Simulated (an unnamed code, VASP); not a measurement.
## Two plane-wave programs on MnSe

```
Mn Se
1.0
     0.00000    2.72400    2.72400
     2.72400    0.00000    2.72400
     2.72400    2.72400    0.00000
Mn Se
1 1
Direct
  0.00000 0.00000 0.00000
  0.50000 0.50000 0.50000
```

Alike in both runs: task single point; functional PBEsol; k mesh 16 × 16 × 16; occupations gaussian, width 0.15 eV; collinear spin.

|  | VASP | unnamed code |
| --- | --- | --- |
| version | VASP 6.6.1 | unnamed code |
| potentials or method | VASP PAW PBE potentials, release 64 (Mn_pv, Se), cutoff 520 eV | scalar-relativistic, plane waves, PAW |
| valence electrons in the cell | 19 | 31 |

The unnamed code gave:

- gap on the k mesh at the Fermi level (eV): none
- pressure (GPa): -5.6
- net moment per atom (μB): 2.34
- size of the moment on the site where the two differ most (μB): 4.24

Question: What did VASP give for the same quantities?

Answer: gap on the k mesh at the Fermi level (eV): none; pressure (GPa): -5.5; net moment per atom (μB): 2.34; size of the moment on the site where the two differ most (μB): 4.23.

VASP's potentials were made for PBE, not for PBEsol. Site moments also hang on the region over which each program counts them. A gap of «none» marks a metal or a gap that the smearing closes. VASP's potentials hold 19 valence electrons a cell and the unnamed code's 31, so a difference there can come from the potentials and not from the codes.

How long it took:

- unnamed code: 21 s of wall time on 1 thread of an Arm Neoverse V1, started by `dft run input.yaml --threads 1 --pin off --max-ram 2560MiB --backend cpu --events-out ev --progress --plain --runs-dir out`.

Each run was timed once on a shared host, so it is rough. A run may also have computed things that aren't shown. The unnamed code was a development build.
